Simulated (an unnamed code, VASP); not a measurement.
# Cross-check of ZnSe (Stilleite) between VASP and the unnamed code, part 2 of 2

Wanted: the spread between two codes on one cell, functional and k mesh. The structure shown comes from an earlier run, which isn't shown and may have moved the atoms alone.

VASP 6.6.1 and the unnamed code.

So far: Set-up; the unnamed code: elastic constants, LDA.

## Step 3: VASP: elastic constants, LDA

Level of this step: LDA; plane waves and PAW (Zn, Se) (VASP).

The same cell, functional (in two slightly different forms) and mesh now go to VASP, with its own data sets.

Lines of VASP's logs that name or quote its potential files are left out.

File INCAR:

```
SYSTEM = ZnSe
PREC = Accurate
ENCUT = 500
EDIFF = 1E-08
NELM = 120
ISMEAR = 0
SIGMA = 0.01
LREAL = .FALSE.
ALGO = Normal
GGA = PW92
NBANDS = 15
LORBIT = 11
LWAVE = .FALSE.
LCHARG = .FALSE.
ISIF = 3
IBRION = 6
NFREE = 2
POTIM = 0.015
NSW = 1
LASPH = .TRUE.
GGA_COMPAT = .FALSE.
EFERMI = MIDGAP
KPAR = 2
```

File POSCAR:

```
ZnSe
1.0
   -2.7833084776      0.0000000000      2.7833084776
    0.0000000000      2.7833084776      2.7833084776
   -2.7833084776      2.7833084776      0.0000000000
Zn Se
1 1
Direct
    0.0000000000      0.0000000000      0.0000000000
    0.2500000000      0.2500000000      0.2500000000
```

File KPOINTS:

```
Automatic mesh
0
Gamma
8 8 8
0 0 0
```

Potentials, in the order of the species: Zn and Se (LDA family, release 64).

The run is started by

```
> mpirun -np 2 vasp_std
```

Log:

```text
[banner, memory and clock lines left out]
running    2 mpi-ranks, on    1 nodes
 distrk:  each k-point on    1 cores,    2 groups
 distr:  one band on    1 cores,    1 groups

 POSCAR found type information on POSCAR ZnSe
 POSCAR found :  2 types and       2 ions
|                                                                             |
|               ----> ADVICE to this user running VASP <----                  |
|                                                                             |
|     You enforced a specific xc type in the INCAR file but a different       |
|     [... a line on the potential file left out ...]
|     I HOPE YOU KNOW WHAT YOU ARE DOING!                                     |
|                                                                             |

 LDA part: xc-table for (Slater(with rela. corr.)+PW92), standard interpolation
 POSCAR, INCAR and KPOINTS ok, starting setup
 FFT: planning ... GRIDC
 FFT: planning ... GRID_SOFT
 FFT: planning ... GRID
 WAVECAR not read
 entering main loop
       N       E                     dE             d eps       ncg     rms          rms(c)
DAV:   1     0.843704277719E+02    0.84370E+02   -0.88024E+03   870   0.135E+03
DAV:   2    -0.235851233292E+01   -0.86729E+02   -0.82141E+02   989   0.259E+02
DAV:   3    -0.763621218470E+01   -0.52777E+01   -0.52596E+01  1052   0.631E+01
DAV:   4    -0.768043466349E+01   -0.44222E-01   -0.44218E-01  1052   0.617E+00
DAV:   5    -0.768066428261E+01   -0.22962E-03   -0.22962E-03  1094   0.403E-01    0.529E+00
DAV:   6    -0.739933191865E+01    0.28133E+00   -0.58906E-01  1216   0.271E+01    0.399E+00
DAV:   7    -0.737280814495E+01    0.26524E-01   -0.16529E-01  1010   0.411E+00    0.165E+00
DAV:   8    -0.736842846634E+01    0.43797E-02   -0.35774E-03  1304   0.836E-01    0.430E-01
DAV:   9    -0.736786427815E+01    0.56419E-03   -0.95933E-04  1003   0.260E-01    0.584E-02
DAV:  10    -0.736788157486E+01   -0.17297E-04   -0.11675E-04  1077   0.114E-01    0.182E-02
DAV:  11    -0.736787482440E+01    0.67505E-05   -0.14876E-05  1311   0.630E-02    0.462E-03
DAV:  12    -0.736787485895E+01   -0.34547E-07   -0.25068E-06  1080   0.117E-02    0.120E-03
DAV:  13    -0.736787488179E+01   -0.22835E-07   -0.88849E-08  1066   0.261E-03    0.483E-04
DAV:  14    -0.736787488245E+01   -0.66734E-09   -0.60125E-10   610   0.373E-04
   1 F= -.73678749E+01 E0= -.73678749E+01  d E =0.000000E+00
[... from here on, the cycles between the ionic steps are left out ...]
   2 F= -.73663778E+01 E0= -.73663778E+01  d E =0.000000E+00
   3 F= -.73633825E+01 E0= -.73633825E+01  d E =0.000000E+00
   9 F= -.73658342E+01 E0= -.73658342E+01  d E =0.000000E+00
  10 F= -.73658342E+01 E0= -.73658342E+01  d E =0.000000E+00
  11 F= -.73658342E+01 E0= -.73658342E+01  d E =0.000000E+00
  12 F= -.73658342E+01 E0= -.73658342E+01  d E =0.000000E+00
  13 F= -.73658342E+01 E0= -.73658342E+01  d E =0.000000E+00
  14 F= -.73671710E+01 E0= -.73671710E+01  d E =0.000000E+00
  15 F= -.73671710E+01 E0= -.73671710E+01  d E =0.000000E+00
  16 F= -.73671578E+01 E0= -.73671578E+01  d E =0.000000E+00
 Finite differences progress:
  Degree of freedom:   8/  8
  Displacement:        1/  2
  Total:              15/ 16
 bond charge predicted
       N       E                     dE             d eps       ncg     rms          rms(c)
DAV:   1    -0.736554207602E+01    0.16157E-02   -0.45896E-01  2878   0.323E+00    0.226E-01
DAV:   2    -0.736725425932E+01   -0.17122E-02   -0.19613E-02  3277   0.946E-01    0.919E-02
DAV:   3    -0.736717022965E+01    0.84030E-04   -0.13015E-04  3592   0.110E-01    0.410E-02
DAV:   4    -0.736715794438E+01    0.12285E-04   -0.39526E-05  3396   0.518E-02    0.778E-03
DAV:   5    -0.736715774679E+01    0.19759E-06   -0.58573E-06  3284   0.222E-02    0.306E-03
DAV:   6    -0.736715775729E+01   -0.10492E-07   -0.22951E-07  3704   0.539E-03    0.123E-03
DAV:   7    -0.736715775534E+01    0.19454E-08   -0.35968E-08  3487   0.264E-03
  17 F= -.73671578E+01 E0= -.73671578E+01  d E =0.000000E+00
 Finite differences progress:
  Degree of freedom:   8/  8
  Displacement:        2/  2
  Total:              16/ 16
```

From OUTCAR (step 3):

```text
ion  position               nearest neighbor table
   1  0.000  0.000  0.000-   2 2.41   2 2.41   2 2.41   2 2.41
   2  0.250  0.250  0.250-   1 2.41   1 2.41   1 2.41   1 2.41

  LATTYP: Found a face centered cubic cell.
 ALAT       =     5.5666169552

 Subroutine GETGRP returns: Found 24 space group operations
 (whereof 24 operations were pure point group operations)

The static configuration has the point symmetry T_d .

 Found     29 irreducible k-points:

   k-points           NKPTS =     29   k-points in BZ     NKDIM =     29   number of bands    NBANDS=     15

   dimension x,y,z NGX =    30 NGY =   30 NGZ =   30
   dimension x,y,z NGXF=    60 NGYF=   60 NGZF=   60

   ENCUT  =  500.0 eV  36.75 Ry    6.06 a.u.   7.18  7.18  7.18*2*pi/ulx,y,z

   NELECT =      18.0000    total number of electrons

 k-points in reciprocal lattice and weights: Automatic mesh
   0.00000000  0.00000000  0.00000000       0.002
   0.12500000  0.00000000  0.00000000       0.016
   0.25000000  0.00000000  0.00000000       0.016
   0.37500000  0.00000000  0.00000000       0.016
   0.50000000  0.00000000  0.00000000       0.008
   0.12500000  0.12500000  0.00000000       0.012
   0.25000000  0.12500000  0.00000000       0.047
   0.37500000  0.12500000  0.00000000       0.047
   0.50000000  0.12500000  0.00000000       0.047
[...]
-0.37500000  0.50000000  0.12500000       0.023
  -0.25000000  0.50000000  0.25000000       0.012

 average (electrostatic) potential at core
       1 -37.8640       2 -61.8066

 E-fermi :   2.6546

 k-point     1 :       0.0000    0.0000    0.0000
  band No.  band energies     occupation
    ...
      5      -4.4839      2.00000
      6      -4.4838      2.00000
      7       1.9811      2.00000
      8       1.9998      2.00000
      9       2.0170      2.00000
     10       3.2921      0.00000
     11       7.6739      0.00000
     12       7.6858      0.00000
     13       7.6993      0.00000
     14      11.8595      0.00000
    ...

 k-point     2 :       0.1250    0.0000    0.0000
  band No.  band energies     occupation
    ...
      5      -4.4859      2.00000
      6      -4.4857      2.00000
      7       0.5788      2.00000
      8       1.8201      2.00000
      9       1.8470      2.00000
     10       4.3109      0.00000
     11       7.6548      0.00000
     12       7.9459      0.00000
     13       7.9737      0.00000
     14      12.6976      0.00000
    ...

 k-point     3 :       0.2500    0.0000    0.0000
  band No.  band energies     occupation
    ...
      5      -4.4853      2.00000
      6      -4.4842      2.00000
      7      -1.2679      2.00000
      8       1.4540      2.00000
      9       1.4887      2.00000
     10       4.7288      0.00000
     11       8.3360      0.00000
     12       8.3897      0.00000
     13       8.5767      0.00000
     14      12.4342      0.00000
    ...

  Total        0.0959674      0.0980079      0.0980079      0.0000000     -0.0973597      0.0000000
  in kB        3.5654997      3.6413097      3.6413097      0.0000000     -3.6172254      0.0000000
  external PRESSURE =       3.6160397 kB  Pullay stress =       0.0000000 kB

  energy-cutoff  :      500.00
  volume of cell :       43.12
      direct lattice vectors                 reciprocal lattice vectors
    -2.783308478  0.000000000  2.783308478    -0.179642323 -0.179642323  0.179642323
     0.000000000  2.783308478  2.783308478     0.179642323  0.179642323  0.179642323
    -2.783308478  2.783308478  0.000000000    -0.179642323  0.179642323 -0.179642323

 POSITION                                       TOTAL-FORCE (eV/Angst)
 -----------------------------------------------------------------------------------
      0.00000      0.00000      0.00000        -0.095520      0.000000      0.000000
     -1.40665      1.39165      1.39165         0.095520      0.000000      0.000000
 -----------------------------------------------------------------------------------
    total drift:                                0.000137     -0.000000     -0.000000

  FREE ENERGIE OF THE ION-ELECTRON SYSTEM (eV)
  ---------------------------------------------------
  free  energy   TOTEN  =        -7.3671577553 eV

  energy  without entropy=       -7.3671577553  energy(sigma->0) =       -7.36715776

  SYMMETRIZED ELASTIC MODULI (kBar)
 Direction    XX          YY          ZZ          XY          YZ          ZX
 --------------------------------------------------------------------------------
 XX         987.7824    602.8782    602.8782      0.0000      0.0000     -0.0000
 YY         602.8782    987.7824    602.8782     -0.0000      0.0000      0.0000
 ZZ         602.8782    602.8782    987.7824      0.0000      0.0000      0.0000
 XY           0.0000     -0.0000      0.0000    676.2217      0.0000      0.0000
 YZ           0.0000      0.0000      0.0000      0.0000    676.2217      0.0000
 ZX          -0.0000      0.0000      0.0000      0.0000      0.0000    676.2217
 --------------------------------------------------------------------------------

 Eigenvectors and eigenvalues of the dynamical matrix
 ----------------------------------------------------

   1 f  =    6.581478 THz    41.352649 2PiTHz  219.534490 cm-1    27.218795 meV
             X         Y         Z           dx          dy          dz
      0.000000  0.000000  0.000000    -0.000000    0.100703    0.731477
     -1.391654  1.391654  1.391654    -0.000000   -0.091976   -0.668088

   2 f  =    6.581478 THz    41.352649 2PiTHz  219.534490 cm-1    27.218795 meV
             X         Y         Z           dx          dy          dz
      0.000000  0.000000  0.000000    -0.000000   -0.731477    0.100703
     -1.391654  1.391654  1.391654     0.000000    0.668088   -0.091976

   3 f  =    6.581478 THz    41.352649 2PiTHz  219.534490 cm-1    27.218795 meV
             X         Y         Z           dx          dy          dz
      0.000000  0.000000  0.000000     0.738376   -0.000000    0.000000
     -1.391654  1.391654  1.391654    -0.674389    0.000000    0.000000

   4 f/i=    0.011929 THz     0.074949 2PiTHz    0.397894 cm-1     0.049333 meV
             X         Y         Z           dx          dy          dz
      0.000000  0.000000  0.000000     0.194305    0.634489   -0.120294
     -1.391654  1.391654  1.391654     0.212741    0.694689   -0.131708

   5 f/i=    0.011929 THz     0.074949 2PiTHz    0.397894 cm-1     0.049333 meV
             X         Y         Z           dx          dy          dz
      0.000000  0.000000  0.000000    -0.354990   -0.000000   -0.573396
     -1.391654  1.391654  1.391654    -0.388672   -0.000000   -0.627801

   6 f/i=    0.011929 THz     0.074949 2PiTHz    0.397894 cm-1     0.049333 meV
             X         Y         Z           dx          dy          dz
      0.000000  0.000000  0.000000     0.539471   -0.228528   -0.333987
     -1.391654  1.391654  1.391654     0.590656   -0.250211   -0.365675

 ELASTIC MODULI CONTR FROM IONIC RELAXATION (kBar)
 Direction    XX          YY          ZZ          XY          YZ          ZX
 --------------------------------------------------------------------------------
 XX          -0.0000     -0.0000     -0.0000      0.0000      0.0000      0.0000
 YY          -0.0000     -0.0000     -0.0000      0.0000     -0.0000     -0.0000
 ZZ          -0.0000     -0.0000     -0.0000     -0.0000     -0.0000      0.0000
 XY           0.0000      0.0000     -0.0000   -247.2167     -0.0000      0.0000
 YZ           0.0000     -0.0000     -0.0000     -0.0000   -247.2167      0.0000
 ZX           0.0000     -0.0000      0.0000      0.0000      0.0000   -247.2167
 --------------------------------------------------------------------------------

 TOTAL ELASTIC MODULI (kBar)
 Direction    XX          YY          ZZ          XY          YZ          ZX
 --------------------------------------------------------------------------------
 XX         987.7824    602.8782    602.8782      0.0000      0.0000     -0.0000
 YY         602.8782    987.7824    602.8782     -0.0000      0.0000     -0.0000
 ZZ         602.8782    602.8782    987.7824     -0.0000     -0.0000      0.0000
 XY           0.0000     -0.0000     -0.0000    429.0050     -0.0000      0.0000
 YZ           0.0000      0.0000     -0.0000     -0.0000    429.0050      0.0000
 ZX          -0.0000     -0.0000      0.0000      0.0000      0.0000    429.0050
 --------------------------------------------------------------------------------

 total charge
# of ion       s       p       d       tot
------------------------------------------
    1        0.559   0.498   9.789  10.846
    2        1.440   2.444   0.035   3.919
--------------------------------------------------
tot          1.999   2.942   9.824  14.766

[... 3 further parts left out ...]
```

CONTCAR:

```
ZnSe
   1.00000000000000
    -2.7833084775999999    0.0000000000000000    2.7833084775999999
     0.0000000000000000    2.7833084775999999    2.7833084775999999
    -2.7833084775999999    2.7833084775999999    0.0000000000000000
  Zn              Se
     1     1
Direct
     0.0000000000000000    0.0000000000000000    0.0000000000000000
     0.2526946348420809    0.2473053651579191    0.2526946348420809
```

The last energy, forces, stress and levels in OUTCAR belong to the last displaced cell, not to the cell of POSCAR.

Levels, forces or a CONTCAR printed for this step are those of its last displaced cell, not of the structure at rest.

## Step 4: Comparison

Known differences besides the potentials themselves: fixed occupations in the unnamed code, narrow Gaussian smearing in VASP; the data sets hold 36 valence electrons in the unnamed code (on norm-conserving files, of PseudoDojo where its log says so) and 18 in VASP; the cutoff is 1306.15 eV in the unnamed code and 500 eV in VASP; VASP's log shows a relativistic correction to its local exchange, the unnamed code's none; VASP takes each elastic constant from one size of strain, the unnamed code from those that its log lists. Total energies have different zeros and are not compared.

The two programs side by side:

```csv
quantity,unnamed code,VASP,difference
C11 (GPa),97.6,98.8,-1.19 %
C22 (GPa),97.6,98.8,-1.19 %
C33 (GPa),97.6,98.8,-1.19 %
C12 (GPa),58.9,60.3,-2.34 %
C13 (GPa),58.9,60.3,-2.34 %
C23 (GPa),58.9,60.3,-2.34 %
C44 (GPa),43.0,42.9,+0.26 %
C55 (GPa),43.0,42.9,+0.26 %
C66 (GPa),43.0,42.9,+0.26 %
```

## Step 5: Summary of results

| Property | Result |
| --- | --- |
| difference in C12 (elastic constants, LDA) | -2.3 % |

The difference in C12 is -2.3 % (elastic constants, LDA), within the 5 % picked in this series as the mark of a large difference. The data sets hold unlike numbers of valence electrons (36 in the unnamed code and 18 in VASP), so part of the differences may come from the potentials. How closely two codes agree says nothing of how well the functional describes the real material.

[Lines on the potential files, build, host, timing and source positions are cut from VASP's logs without a mark.]

[Logs are printed without paths, hosts, clocks, repeated set-up lines and the standing remarks that a program may print on its own settings, such as how far it seeks lower states.]

[Hosts, paths, dates, database ids (printed as entryN), source tags and the programs' standing remarks are cut or masked in the printed files.]

[VASP runs that did not converge can be left out without a line of their own.]
